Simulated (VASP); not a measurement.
# K2Pt (I4mm) in VASP: further runs, part 2 of 3

VASP 6.6.1. Earlier steps stand in the parts before.

## (3) Single point, PBEsol (all Pt atoms moved +0.150 Å, as atom 3 along Cartesian [1 0 0])

The input, INCAR:

```
SYSTEM = K2Pt
PREC = Accurate
ENCUT = 520
EDIFF = 1E-7
ISMEAR = 0
SIGMA = 0.05
LREAL = .FALSE.
LASPH = .TRUE.
NELM = 80
ALGO = Normal
ISIF = 2
LWAVE = .FALSE.
LCHARG = .TRUE.
GGA = PS
LELF = .TRUE.
LVHAR = .TRUE.
NBANDS = 21
```

The input, KPOINTS:

```
regular mesh
0
G
  6 6 6
  0 0 0
```

The input, POSCAR:

```
K2Pt
1.0
    0.0000000000      3.7814631400      3.7814631400
    3.7814631400      0.0000000000      3.7814631400
    3.7814631400      3.7814631400      0.0000000000
K Pt
2 1
Direct
    0.7500000000      0.7500000000      0.7500000000
    0.2500000000      0.2500000000      0.2500000000
   -0.0198335928      0.0198335928      0.0198335928
```

Potentials or basis: VASP PAW PBE potentials, release 64 (K_sv, Pt).

Launch:

```
cat potpaw_PBE.64/K_sv/POTCAR potpaw_PBE.64/Pt/POTCAR > POTCAR
mpirun -np 1 vasp_std > vasp.out
```

OUTCAR:

```text
SYSTEM = K2Pt
   PREC = Accurate
   ENCUT = 520
   EDIFF = 1E-7
   ISMEAR = 0
   LREAL = .FALSE.
   LASPH = .TRUE.
   NELM = 80
   ISIF = 2
   GGA = PS

 ion  position               nearest neighbor table
   1  0.750  0.750  0.750-   3 3.19   3 3.19   3 3.36   3 3.36   2 3.78   2 3.78   2 3.78   2 3.78
                             2 3.78   2 3.78
   2  0.250  0.250  0.250-   3 3.19   3 3.19   3 3.36   3 3.36   1 3.78   1 3.78   1 3.78   1 3.78
                             1 3.78   1 3.78
   3  0.980  0.020  0.020-   1 3.19   1 3.19   2 3.19   2 3.19   1 3.36   2 3.36   2 3.36   1 3.36

  LATTYP: Found a face centered cubic cell.
 ALAT       =     7.5629262800

  Lattice vectors:

 A1 = (   0.0000000000,   3.7814631400,   3.7814631400)
 A2 = (   3.7814631400,   0.0000000000,   3.7814631400)
 A3 = (   3.7814631400,   3.7814631400,   0.0000000000)

Analysis of symmetry for initial positions (statically):
=====================================================================
 Subroutine PRICEL returns:
 Original cell was already a primitive cell.

 Routine SETGRP: Setting up the symmetry group for a
 face centered cubic supercell.

 Subroutine GETGRP returns: Found  8 space group operations
 (whereof  8 operations were pure point group operations)
 out of a pool of 48 trial point group operations.

The static configuration has the point symmetry C_4v.

Analysis of symmetry for dynamics (positions and initial velocities):
=====================================================================
 Subroutine PRICEL returns:
 Original cell was already a primitive cell.

 Routine SETGRP: Setting up the symmetry group for a
 face centered cubic supercell.

 Subroutine GETGRP returns: Found  8 space group operations
 (whereof  8 operations were pure point group operations)
 out of a pool of 48 trial point group operations.

The dynamic configuration has the point symmetry C_4v.

 Subroutine INISYM returns: Found  8 space group operations
 (whereof  8 operations are pure point group operations),
 and found     1 'primitive' translations

----------------------------------------------------------------------------------------

                                     Primitive cell

  volume of cell :     108.1458

  direct lattice vectors                    reciprocal lattice vectors
     0.000000000  3.781463140  3.781463140    -0.132223952  0.132223952  0.132223952
     3.781463140  0.000000000  3.781463140     0.132223952 -0.132223952  0.132223952
     3.781463140  3.781463140  0.000000000     0.132223952  0.132223952 -0.132223952

  length of vectors
     5.347796458  5.347796458  5.347796458     0.229018603  0.229018603  0.229018603

  position of ions in fractional coordinates (direct lattice)
     0.750000000  0.750000000  0.750000000
     0.250000000  0.250000000  0.250000000
     0.980166407  0.019833593  0.019833593

  ion indices of the primitive-cell ions
   primitive index   ion index
                 1           1
                 2           2
                 3           3

----------------------------------------------------------------------------------------

 KPOINTS: regular mesh

Automatic generation of k-mesh.
 Grid dimensions read from file:
 generate k-points for:    6    6    6

 Generating k-lattice:

  Cartesian coordinates                     Fractional coordinates (reciprocal lattice)
    -0.022037325  0.022037325  0.022037325     0.166666667  0.000000000  0.000000000
     0.022037325 -0.022037325  0.022037325     0.000000000  0.166666667  0.000000000
     0.022037325  0.022037325 -0.022037325     0.000000000  0.000000000  0.166666667

  Length of vectors
     0.038169767  0.038169767  0.038169767

  Shift w.r.t. Gamma in fractional coordinates (k-lattice)
     0.000000000  0.000000000  0.000000000

 Subroutine IBZKPT returns following result:
 ===========================================

 Found     30 irreducible k-points:

 Following reciprocal coordinates:
            Coordinates               Weight
  0.000000  0.000000  0.000000      1.000000
  0.166667  0.000000  0.000000      8.000000
  0.333333  0.000000  0.000000      8.000000
  0.500000  0.000000  0.000000      4.000000
  0.166667  0.166667  0.000000      4.000000
  0.000000  0.166667  0.166667      2.000000
[... 16 lines left out ...]
  0.500000  0.333333  0.166667      8.000000
  0.166667  0.500000  0.333333      8.000000
 [... further k-points ...]
   k-points           NKPTS =     30   k-points in BZ     NKDIM =     30   number of bands    NBANDS=     21
   number of dos      NEDOS =    301   number of ions     NIONS =      3
   total plane-waves  NPLWV =  64000
   dimension x,y,z NGX =    40 NGY =   40 NGZ =   40
   dimension x,y,z NGXF=    80 NGYF=   80 NGZF=   80
   ions per type =               2   1
   NGX,Y,Z   is equivalent  to a cutoff of  12.43, 12.43, 12.43 a.u.
   NGXF,Y,Z  is equivalent  to a cutoff of  24.87, 24.87, 24.87 a.u.
 SYSTEM =  K2Pt
   PREC   = accura    normal or accurate (medium, high low for compatibility)
   ISTART =      0    job   : 0-new  1-cont  2-samecut
   ICHARG =      2    charge: 1-file 2-atom 10-const
   ISPIN  =      1    spin polarized calculation?
   LNONCOLLINEAR =      F non collinear calculations
   LSORBIT =      F    spin-orbit coupling
   LASPH  =      T    aspherical Exc in radial PAW
   ENCUT  =  520.0 eV  38.22 Ry    6.18 a.u.   9.94  9.94  9.94*2*pi/ulx,y,z
   NELM   =     80;   NELMIN=  2; NELMDL= -5     # of ELM steps
   EDIFF  = 0.1E-06   stopping-criterion for ELM
   LREAL  =      F    real-space projection
   EDIFFG = 0.1E-05   stopping-criterion for IOM
   NSW    =      0    number of steps for IOM
   IBRION =     -1    ionic relax: 0-MD 1-quasi-New 2-CG
   NFREE  =      0    steps in history (QN), initial steepest desc. (CG)
   ISIF   =      2    stress and relaxation
   ISYM   =      2    0-nonsym 1-usesym 2-fastsym
   POTIM  = 0.5000    time-step for ionic-motion
   TEBEG  =    0.0;   TEEND  =   0.0 temperature during run
   PSTRESS=    0.0 pullay stress
   NELECT =      28.0000    total number of electrons
   NUPDOWN=      -1.0000    fix difference up-down
   EMIN   =  10.00;   EMAX   =-10.00  energy-range for DOS
   EFERMI =   0.00;   METHOD = LEGACY
   ISMEAR =     0;   SIGMA  =   0.05  broadening in eV -4-tet -1-fermi 0-gaus
   EFERMI_NEDOS =   21; number of points for ismear=-14 and -15
   IALGO  =     38    algorithm
   IMIX   =      4    mixing-type and parameters
     AMIX     =   0.40;   BMIX     =  1.00
     AMIX_MAG =   1.60;   BMIX_MAG =  1.00
  volume/ion in A,a.u.               =      36.05       243.27
  Fermi-wavevector in a.u.,A,eV,Ry     =   1.043416  1.971771 14.812903  1.088718
  Thomas-Fermi vector in A             =   2.178125
   LORBIT       =      0    0 simple, 1 ext, 2 COOP (PROOUT), +10 PAW based schemes
   GGA     = PS    functional components
   LHFCALC =     F    Hartree Fock is set to
   AEXX    =    0.0000 exact exchange contribution
   IVDW    =     0    specifies the selected vdW correction
   LEPSILON=     F    determine dielectric tensor
   LRPA    =     F    only Hartree local field effects (RPA)
 non-spin polarized calculation
 Gauss-broadening in eV      SIGMA  =   0.05
  energy-cutoff  :      520.00
  volume of cell :      108.15
 maximum number of plane-waves:      2929
   NGX = 19   NGY = 19   NGZ = 19

 number of electron      28.0000003 magnetization

 Free energy of the ion-electron system (eV)
  ---------------------------------------------------
  ext. energy  EPLUGINS =         0.00000000
  ---------------------------------------------------
  free energy    TOTEN  =        -8.75304392 eV

  energy without entropy =       -8.75304392  energy(sigma->0) =       -8.75304392

 E-fermi :   0.4705     XC(G=0):  -7.7541

 val. band max:        0.2588944773   @ k =   0.5000   0.5000   0.0000
 cond. band min:       1.6038402739   @ k =   0.5000   0.0000   0.0000
 fundamental gap:      1.3449457967
 Fermi energy:         0.4705384391

 k-point     1 :       0.0000    0.0000    0.0000
  band No.  band energies     occupation
      1     -29.3207      2.00000
      2     -29.2533      2.00000
      3     -12.9942      2.00000
      4     -12.9942      2.00000
      5     -12.9938      2.00000
      6     -12.7695      2.00000
[... 13 lines left out ...]
     20       6.1693      0.00000
     21       9.2794      0.00000
[... 529 lines left out ...]
 k-point    24 :       0.1667    0.5000    0.3333
  band No.  band energies     occupation
      1     -29.2973      2.00000
      2     -29.2751      2.00000
      3     -13.0358      2.00000
      4     -13.0011      2.00000
      5     -12.9515      2.00000
      6     -12.8261      2.00000
[... 13 lines left out ...]
     20       6.8914      0.00000
     21       7.1306      0.00000

 [... further k-points ...]
[... 5 lines left out ...]
  --------------------------------------------------------------------------------------
  -------------------------------------------------------------------------------------
  Total       -0.3278949     -0.2660707     -0.2660707      0.0000000      0.0000000      0.0000000
  in kB       -4.8577559     -3.9418306     -3.9418306      0.0000000      0.0000000      0.0000000
  external PRESSURE =      -4.2471390 kB  Pullay stress =       0.0000000 kB

 VOLUME and BASIS-vectors are now :
 -----------------------------------------------------------------------------
  energy-cutoff  :      520.00
  volume of cell :      108.15
      direct lattice vectors                 reciprocal lattice vectors
     0.000000000  3.781463140  3.781463140    -0.132223952  0.132223952  0.132223952
     3.781463140  0.000000000  3.781463140     0.132223952 -0.132223952  0.132223952
     3.781463140  3.781463140  0.000000000     0.132223952  0.132223952 -0.132223952

 POSITION                                       TOTAL-FORCE (eV/Angst)
 -----------------------------------------------------------------------------------
      5.67219      5.67219      5.67219         0.118683      0.000000      0.000000
      1.89073      1.89073      1.89073         0.118683      0.000000      0.000000
      0.15000      3.78146      3.78146        -0.237366      0.000000      0.000000
 -----------------------------------------------------------------------------------
    total drift:                               -0.000117     -0.000000     -0.000000

  FREE ENERGIE OF THE ION-ELECTRON SYSTEM (eV)
  ---------------------------------------------------
  free  energy   TOTEN  =        -8.7530439176 eV

  energy  without entropy=       -8.7530439176  energy(sigma->0) =       -8.75304392
```

OSZICAR:

```text
N       E                     dE             d eps       ncg     rms          rms(c)
DAV:   1     0.187004189641E+03    0.18700E+03   -0.12738E+04  1260   0.117E+03
DAV:   2     0.313561536966E+01   -0.18387E+03   -0.17439E+03  1443   0.319E+02
DAV:   3    -0.883603184322E+01   -0.11972E+02   -0.11890E+02  2071   0.650E+01
DAV:   4    -0.937247719768E+01   -0.53645E+00   -0.53573E+00  1872   0.112E+01
DAV:   5    -0.939006601292E+01   -0.17589E-01   -0.17588E-01  1828   0.135E+00    0.551E+00
DAV:   6    -0.884087303004E+01    0.54919E+00   -0.21697E+00  1410   0.587E+00    0.534E+00
DAV:   7    -0.877810946132E+01    0.62764E-01   -0.23907E-01  2162   0.237E+00    0.309E+00
DAV:   8    -0.874848757629E+01    0.29622E-01   -0.88461E-02  1440   0.168E+00    0.450E-01
DAV:   9    -0.875141041811E+01   -0.29228E-02   -0.85433E-03  1867   0.422E-01    0.190E-01
DAV:  10    -0.875243209086E+01   -0.10217E-02   -0.83783E-04  1395   0.153E-01    0.772E-02
DAV:  11    -0.875299749608E+01   -0.56541E-03   -0.74299E-04  1507   0.114E-01    0.235E-02
DAV:  12    -0.875303721095E+01   -0.39715E-04   -0.79577E-05  1753   0.373E-02    0.120E-02
DAV:  13    -0.875304483576E+01   -0.76248E-05   -0.31579E-05  1408   0.233E-02    0.656E-03
DAV:  14    -0.875304387199E+01    0.96377E-06   -0.46864E-06  1449   0.821E-03    0.116E-03
DAV:  15    -0.875304391757E+01   -0.45580E-07   -0.18400E-07  1225   0.206E-03
   1 F= -.87530439E+01 E0= -.87530439E+01  d E =-.545889E-11
```

Run time: 2.7 min. Hardware: 1 thread of AMD EPYC 7R13, shared host; peak memory 0.24 GiB.

Results:

| Quantity | Value |
| --- | --- |
| Free energy | -8.7530 eV |
| Pressure | -0.4 GPa |
| Largest force | 0.237 eV/Å |
| Band gap on the k mesh | 1.34 eV, indirect (least direct gap 1.40 eV) |

Forces on the atoms (eV/Å):
```
K    0.119  0.000  0.000
K    0.119  0.000  0.000
Pt  -0.237  0.000  0.000
```

Stress tensor (GPa, compression positive):
```
-0.49  0.00  0.00
 0.00 -0.39  0.00
 0.00  0.00 -0.39
```

Caveat: the PAW data sets were made with another functional, which shifts forces and pressure a little; spin-orbit coupling is left out, which moves the levels of the heavy elements.

(Part 2 of 3 ends here.)
